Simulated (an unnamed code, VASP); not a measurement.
# CuI (Marshite): VASP beside the unnamed code, part 2 of 2

Aim: how closely do two programs agree when they are given the same cell, functional and k mesh? The cell is taken from a series of VASP runs on this material, whose earlier steps may have relaxed, scaled or displaced it; both programs get it as it stands.

VASP 6.6.1 and the unnamed code.

So far: Set-up; the unnamed code: zone-centre phonons, LDA, DFT+U.

## Step 3: VASP: zone-centre phonons, LDA, DFT+U

Level of this step: LDA, DFT+U (Cu d 7 eV); plane waves and PAW (I, Cu) (VASP).

The same cell, functional (in two slightly different forms), mesh and smearing now go to VASP, with its own data sets and cutoff.

Lines of VASP's logs that name or quote its potential files are left out.

File INCAR:

```
SYSTEM = CuI
PREC = Accurate
ENCUT = 450
EDIFF = 1E-08
NELM = 100
ISMEAR = 0
SIGMA = 0.03
LREAL = .FALSE.
ALGO = Normal
GGA = CA
NBANDS = 15
LDAU = .TRUE.
LDAUTYPE = 2
LDAUL = -1 2
LDAUU = 0 7
LDAUJ = 0 0
LDAUPRINT = 1
LASPH = .TRUE.
LMAXMIX = 4
LORBIT = 11
LWAVE = .FALSE.
LCHARG = .FALSE.
KPAR = 2
IBRION = 6
NFREE = 2
POTIM = 0.015
NSW = 1
ISIF = 2
```

File POSCAR:

```
CuI
1.0
    0.0000000000      2.9358762882      2.9358762882
    2.9358762882      0.0000000000      2.9358762882
    2.9358762882      2.9358762882      0.0000000000
I Cu
1 1
Direct
    0.0000000000      0.0000000000      0.0000000000
    0.7500000000      0.7500000000      0.7500000000
```

File KPOINTS:

```
Automatic mesh
0
Gamma
6 6 6
0 0 0
```

PAW data sets: I and Cu (LDA family, release 64).

Started as:

```bash
mpirun -np 2 vasp_std
```

Numbers of over 12 decimals in the logs are rounded to 6 here.

The log of the run:

```text
[banner, memory and clock lines left out]
running    2 mpi-ranks, on    1 nodes
 distrk:  each k-point on    1 cores,    2 groups
 distr:  one band on    1 cores,    1 groups

 POSCAR found type information on POSCAR I Cu
 POSCAR found :  2 types and       2 ions
 LDA part: xc-table for (Slater(with rela. corr.)+CA(PZ))
 , standard interpolation
 POSCAR, INCAR and KPOINTS ok, starting setup
 FFT: planning ... GRIDC
 FFT: planning ... GRID_SOFT
 FFT: planning ... GRID
 WAVECAR not read
 entering main loop
       N       E                     dE             d eps       ncg     rms          rms(c)
DAV:   1     0.963383613383E+02    0.96338E+02   -0.71302E+03   480   0.121E+03
DAV:   2     0.158222840742E+01   -0.94756E+02   -0.89550E+02   494   0.238E+02
DAV:   3    -0.509108617644E+01   -0.66733E+01   -0.66159E+01   635   0.710E+01
DAV:   4    -0.524411011908E+01   -0.15302E+00   -0.15297E+00   571   0.105E+01
DAV:   5    -0.525234593767E+01   -0.82358E-02   -0.82356E-02   713   0.267E+00    0.455E+00
DAV:   6    -0.521231308247E+01    0.40033E-01   -0.12135E-01   613   0.124E+01    0.257E+00
DAV:   7    -0.519932587838E+01    0.12987E-01   -0.60860E-02   620   0.883E+00    0.123E+00
DAV:   8    -0.519479223490E+01    0.45336E-02   -0.21259E-02   634   0.455E+00    0.185E-01
DAV:   9    -0.519492796891E+01   -0.13573E-03   -0.17654E-03   620   0.299E-01    0.123E-01
DAV:  10    -0.519492324019E+01    0.47287E-05   -0.73272E-05   586   0.881E-02    0.368E-02
DAV:  11    -0.519492750836E+01   -0.42682E-05   -0.67017E-06   733   0.415E-02    0.108E-02
DAV:  12    -0.519492744211E+01    0.66252E-07   -0.29613E-06   740   0.240E-02    0.695E-03
DAV:  13    -0.519492746720E+01   -0.25095E-07   -0.13759E-07   635   0.716E-03    0.350E-03
DAV:  14    -0.519492746798E+01   -0.77398E-09   -0.15882E-08   466   0.199E-03
   1 F= -.51949275E+01 E0= -.51949275E+01  d E =-.788313E-11
[...]
2 F= -.51945382E+01 E0= -.51945382E+01  d E =-.108998E-10
[...]
3 F= -.51945382E+01 E0= -.51945382E+01  d E =-.108610E-10
[...]
4 F= -.51945400E+01 E0= -.51945400E+01  d E =-.109566E-10
 Finite differences progress:
  Degree of freedom:   2/  2
  Displacement:        1/  2
  Total:               3/  4
 bond charge predicted
       N       E                     dE             d eps       ncg     rms          rms(c)
DAV:   1    -0.519108151432E+01    0.34585E-02   -0.40262E+00  1380   0.142E+01    0.183E-01
DAV:   2    -0.519466748147E+01   -0.35860E-02   -0.37822E-02  2230   0.218E+00    0.951E-02
DAV:   3    -0.519457681321E+01    0.90668E-04   -0.77884E-04  1832   0.750E-01    0.514E-02
DAV:   4    -0.519455097799E+01    0.25835E-04   -0.55818E-05  2294   0.863E-02    0.271E-02
DAV:   5    -0.519454019976E+01    0.10778E-04   -0.10980E-05  2078   0.447E-02    0.570E-03
DAV:   6    -0.519454001058E+01    0.18918E-06   -0.16418E-06  1937   0.421E-02    0.158E-03
DAV:   7    -0.519453999018E+01    0.20399E-07   -0.14278E-07  2169   0.798E-03    0.745E-04
DAV:   8    -0.519453998863E+01    0.15514E-08   -0.43623E-09  1110   0.128E-03
   5 F= -.51945400E+01 E0= -.51945400E+01  d E =-.109954E-10
 Finite differences progress:
  Degree of freedom:   2/  2
  Displacement:        2/  2
  Total:               4/  4
```

OUTCAR, selected parts (step 3):

```text
ion  position               nearest neighbor table
   1  0.000  0.000  0.000-   2 2.54   2 2.54   2 2.54   2 2.54
   2  0.750  0.750  0.750-   1 2.54   1 2.54   1 2.54   1 2.54

  LATTYP: Found a face centered cubic cell.
 ALAT       =     5.8717525764

 Subroutine GETGRP returns: Found 24 space group operations
 (whereof 24 operations were pure point group operations)

The static configuration has the point symmetry T_d .

 Found     16 irreducible k-points:

   k-points           NKPTS =     16   k-points in BZ     NKDIM =     16   number of bands    NBANDS=     15

   dimension x,y,z NGX =    30 NGY =   30 NGZ =   30
   dimension x,y,z NGXF=    60 NGYF=   60 NGZF=   60

   ENCUT  =  450.0 eV  33.07 Ry    5.75 a.u.   7.18  7.18  7.18*2*pi/ulx,y,z

   NELECT =      18.0000    total number of electrons

 k-points in reciprocal lattice and weights: Automatic mesh
   0.00000000  0.00000000  0.00000000       0.005
   0.16666667  0.00000000  0.00000000       0.037
   0.33333333  0.00000000  0.00000000       0.037
   0.50000000  0.00000000  0.00000000       0.019
   0.16666667  0.16666667  0.00000000       0.028
   0.33333333  0.16666667  0.00000000       0.111
   0.50000000  0.16666667  0.00000000       0.111
  -0.33333333  0.16666667  0.00000000       0.111
  -0.16666667  0.16666667  0.00000000       0.056
[...]
-0.33333333  0.33333333  0.16666667       0.111
  -0.33333333  0.50000000  0.16666667       0.056

atom =   2  type =  2  l = 2

 onsite density matrix

spin component  1

  0.9593  0.0000 -0.0000  0.0001 -0.0000
  0.0000  0.9593  0.0000  0.0000 -0.0000
 -0.0000  0.0000  0.9516  0.0000 -0.0000
  0.0001  0.0000  0.0000  0.9593 -0.0000
 -0.0000 -0.0000 -0.0000 -0.0000  0.9516

spin component  2

 occupancies and eigenvectors

  o =  0.9516  v =  0.0000  0.0000 -0.8660 -0.0000 -0.5000  0.0000  0.0000  0.0000  0.0000  0.0000      0.0000  0.0000  0.0000  0.0000  0.0000  0.0000  0.0000  0.0000  0.0000  0.0000
  o =  0.9516  v =  0.0000  0.0000  0.0000  0.0000  0.0000  0.0000  0.0000 -0.8660 -0.0000 -0.5000      0.0000  0.0000  0.0000  0.0000  0.0000  0.0000  0.0000  0.0000  0.0000  0.0000
  o =  0.9516  v =  0.0000 -0.0017  0.5000 -0.0000 -0.8660  0.0000  0.0000  0.0000  0.0000  0.0000      0.0000  0.0000  0.0000  0.0000  0.0000  0.0000  0.0000  0.0000  0.0000  0.0000
  o =  0.9516  v =  0.0000  0.0000  0.0000  0.0000  0.0000  0.0000 -0.0017  0.5000 -0.0000 -0.8660      0.0000  0.0000  0.0000  0.0000  0.0000  0.0000  0.0000  0.0000  0.0000  0.0000
  o =  0.9591  v =  0.0000  0.0000  0.0000  0.0000  0.0000 -0.7071  0.0000 -0.0000  0.7071 -0.0000      0.0000  0.0000  0.0000  0.0000  0.0000  0.0000  0.0000  0.0000  0.0000  0.0000
  o =  0.9591  v = -0.7071  0.0000 -0.0000  0.7071 -0.0000  0.0000  0.0000  0.0000  0.0000  0.0000      0.0000  0.0000  0.0000  0.0000  0.0000  0.0000  0.0000  0.0000  0.0000  0.0000
  o =  0.9593  v =  0.0000  1.0000  0.0008 -0.0000 -0.0015  0.0000  0.0000  0.0000  0.0000  0.0000      0.0000  0.0000  0.0000  0.0000  0.0000  0.0000  0.0000  0.0000  0.0000  0.0000
  o =  0.9593  v =  0.0000  0.0000  0.0000  0.0000  0.0000  0.0000  1.0000  0.0008 -0.0000 -0.0015      0.0000  0.0000  0.0000  0.0000  0.0000  0.0000  0.0000  0.0000  0.0000  0.0000
  o =  0.9594  v = -0.7071  0.0000  0.0000 -0.7071  0.0000  0.0000  0.0000  0.0000  0.0000  0.0000      0.0000  0.0000  0.0000  0.0000  0.0000  0.0000  0.0000  0.0000  0.0000  0.0000
  o =  0.9594  v =  0.0000  0.0000  0.0000  0.0000  0.0000 -0.7071  0.0000  0.0000 -0.7071  0.0000      0.0000  0.0000  0.0000  0.0000  0.0000  0.0000  0.0000  0.0000  0.0000  0.0000

 average (electrostatic) potential at core
       1 -92.1341       2 -64.8181

 E-fermi :   4.6093

 k-point     1 :       0.0000    0.0000    0.0000
  band No.  band energies     occupation
    ...
      5       1.0723      2.00000
      6       1.0726      2.00000
      7       4.4806      2.00000
      8       4.4851      2.00000
      9       4.4887      2.00000
     10       6.6680      0.00000
     11      10.1645      0.00000
     12      10.1680      0.00000
     13      10.1723      0.00000
     14      13.5070      0.00000
    ...

 k-point     2 :       0.1667    0.0000    0.0000
  band No.  band energies     occupation
    ...
      5       1.0637      2.00000
      6       1.0647      2.00000
      7       3.1373      2.00000
      8       4.2394      2.00000
      9       4.2421      2.00000
     10       7.6168      0.00000
     11      10.1830      0.00000
     12      10.5291      0.00000
     13      10.5480      0.00000
     14      13.8769      0.00000
    ...

 k-point     3 :       0.3333    0.0000    0.0000
  band No.  band energies     occupation
    ...
      5       1.0675      2.00000
      6       1.0712      2.00000
      7       1.6656      2.00000
      8       3.7982      2.00000
      9       3.8148      2.00000
     10       7.6438      0.00000
     11      10.6796      0.00000
     12      10.7219      0.00000
     13      11.8935      0.00000
     14      13.8178      0.00000
    ...

 k-point     4 :       0.5000    0.0000    0.0000
  band No.  band energies     occupation
    ...
      5       1.0842      2.00000
      6       1.0893      2.00000
      7       1.1572      2.00000
      8       3.5930      2.00000
      9       3.6164      2.00000
     10       7.4995      0.00000
     11      10.5395      0.00000
     12      10.5864      0.00000
     13      12.5414      0.00000
     14      14.7431      0.00000
    ...

 k-point     5 :       0.1667    0.1667    0.0000
  band No.  band energies     occupation
    ...
      5       1.0264      2.00000
      6       1.0905      2.00000
      7       3.3066      2.00000
      8       3.8219      2.00000
      9       3.8225      2.00000
     10       8.2422      0.00000
     11       9.0667      0.00000
     12      11.2098      0.00000
     13      11.2106      0.00000
     14      12.3672      0.00000
    ...

 k-point     6 :       0.3333    0.1667    0.0000
  band No.  band energies     occupation
    ...
      5       1.0151      2.00000
      6       1.1032      2.00000
      7       2.0776      2.00000
      8       3.3431      2.00000
      9       3.3605      2.00000
     10       8.4969      0.00000
     11       9.5521      0.00000
     12      10.9560      0.00000
     13      11.7551      0.00000
     14      13.6564      0.00000
    ...

  Total        0.0004453      0.0014769      0.0014769      0.0000000     -0.0694766      0.0000000
  in kB        0.0140970      0.0467541      0.0467541      0.0000000     -2.1994091      0.0000000
  external PRESSURE =       0.0358684 kB  Pullay stress =       0.0000000 kB

  energy-cutoff  :      450.00
  volume of cell :       50.61
      direct lattice vectors                 reciprocal lattice vectors
     0.000000000  2.935876288  2.935876288    -0.170306904  0.170306904  0.170306904
     2.935876288  0.000000000  2.935876288     0.170306904 -0.170306904  0.170306904
     2.935876288  2.935876288  0.000000000     0.170306904  0.170306904 -0.170306904

 POSITION                                       TOTAL-FORCE (eV/Angst)
 -----------------------------------------------------------------------------------
      0.00000      0.00000      0.00000        -0.051631      0.000000      0.000000
      4.38881      4.40381      4.40381         0.051631      0.000000      0.000000
 -----------------------------------------------------------------------------------
    total drift:                               -0.000682     -0.000002     -0.000002

  FREE ENERGIE OF THE ION-ELECTRON SYSTEM (eV)
  ---------------------------------------------------
  free  energy   TOTEN  =        -5.1945399886 eV

  energy  without entropy=       -5.1945399886  energy(sigma->0) =       -5.19453999

 Eigenvectors and eigenvalues of the dynamical matrix
 ----------------------------------------------------

   1 f  =    4.463385 THz    28.044276 2PiTHz  148.882501 cm-1    18.459069 meV
             X         Y         Z           dx          dy          dz
      0.000000  0.000000  0.000000    -0.214362   -0.537512    0.000000
      4.403814  4.403814  4.403814     0.302108    0.757536    0.000000

   2 f  =    4.463385 THz    28.044276 2PiTHz  148.882501 cm-1    18.459069 meV
             X         Y         Z           dx          dy          dz
      0.000000  0.000000  0.000000     0.537512   -0.214362    0.000000
      4.403814  4.403814  4.403814    -0.757536    0.302108    0.000000

   3 f  =    4.463385 THz    28.044276 2PiTHz  148.882501 cm-1    18.459069 meV
             X         Y         Z           dx          dy          dz
      0.000000  0.000000  0.000000     0.000000    0.000000   -0.578679
      4.403814  4.403814  4.403814     0.000000    0.000000    0.815555

   4 f/i=    0.005712 THz     0.035888 2PiTHz    0.190524 cm-1     0.023622 meV
             X         Y         Z           dx          dy          dz
      0.000000  0.000000  0.000000     0.000000    0.000000    0.815555
      4.403814  4.403814  4.403814     0.000000    0.000000    0.578679

   5 f/i=    0.005712 THz     0.035888 2PiTHz    0.190524 cm-1     0.023622 meV
             X         Y         Z           dx          dy          dz
      0.000000  0.000000  0.000000     0.729657    0.364323    0.000000
      4.403814  4.403814  4.403814     0.517730    0.258507    0.000000

   6 f/i=    0.005712 THz     0.035888 2PiTHz    0.190524 cm-1     0.023622 meV
             X         Y         Z           dx          dy          dz
      0.000000  0.000000  0.000000    -0.364323    0.729657    0.000000
      4.403814  4.403814  4.403814    -0.258507    0.517730    0.000000

 ELASTIC MODULI CONTR FROM IONIC RELAXATION (kBar)
 Direction    XX          YY          ZZ          XY          YZ          ZX
 --------------------------------------------------------------------------------
 XX          -0.0000      0.0000      0.0000     -0.0000      0.0000     -0.0000
 YY           0.0000     -0.0000     -0.0000     -0.0000     -0.0000     -0.0000
 ZZ           0.0000     -0.0000     -0.0000      0.0000     -0.0000     -0.0000
 XY          -0.0000     -0.0000      0.0000   -195.8853      0.0000      0.0000
 YZ           0.0000     -0.0000     -0.0000      0.0000   -195.8853      0.0000
 ZX          -0.0000     -0.0000     -0.0000      0.0000      0.0000   -195.8853
 --------------------------------------------------------------------------------

 total charge
# of ion       s       p       d       tot
------------------------------------------
    1        1.495   2.802   0.050   4.346
    2        0.342   0.305   9.538  10.184
--------------------------------------------------
tot          1.837   3.107   9.587  14.531
```

CONTCAR:

```
CuI
   1.00000000000000
     0.0000000000000000    2.9358762881999998    2.9358762881999998
     2.9358762881999998    0.0000000000000000    2.9358762881999998
     2.9358762881999998    2.9358762881999998    0.0000000000000000
  I               Cu
     1     1
Direct
     0.0000000000000000    0.0000000000000000    0.0000000000000000
     0.7525546035540204    0.7474453964459796    0.7474453964459795
```

The last energy, forces, stress and levels in OUTCAR belong to the last displaced cell, not to the cell of POSCAR.

## Step 4: Comparison

Known differences besides the potentials themselves: U acts on the PAW sphere in VASP and on atomic orbitals in the unnamed code, so only states and trends compare; the two LDA forms differ slightly; the data sets hold 36 valence electrons in the unnamed code (default PAW (the set named soft_2) files) and 18 in VASP; the cutoff is 420 eV in the unnamed code and 450 eV in VASP; VASP's log shows a relativistic correction to its local exchange, the unnamed code's none; VASP uses finite displacements, the unnamed code perturbation theory. Total energies have different zeros and are not compared.

The two programs side by side:

```csv
quantity,unnamed code,VASP,difference
optical mode 1 to 3 (cm⁻¹),165.5,148.9,+11.15 %
```

Modes are paired by rising frequency and degeneracy, not by their patterns, so a pair may still set unlike modes beside each other.

## Step 5: Outcome

```yaml
r_m_s_difference_of_the_optical_zone_centre_modes_each_program_s_sorted_by_frequency_zone_centre_phonons_lda_dft_u: 17 cm⁻¹
difference_in_optical_mode_1_to_3_zone_centre_phonons_lda_dft_u: +11.1 %
```

In words: The r.m.s. difference of the optical zone-centre modes, each program's sorted by frequency is 17 cm⁻¹ (zone-centre phonons, LDA, DFT+U). Among the rows given in per cent, the largest difference of the zone-centre phonons, LDA, DFT+U pair is in optical mode 1 to 3, +11.1 %. How closely two codes agree says nothing of how well the functional describes the real material.

[Lines on the potential files, build, host, timing and source positions are cut from VASP's logs without a mark.]

[Logs are printed without paths, hosts, clocks, repeated set-up lines and the standing remarks that a program may print on its own settings, such as how far it seeks lower states.]

[Hosts, paths, dates, database ids (printed as entryN), source tags and the programs' standing remarks are cut or masked in the printed files.]
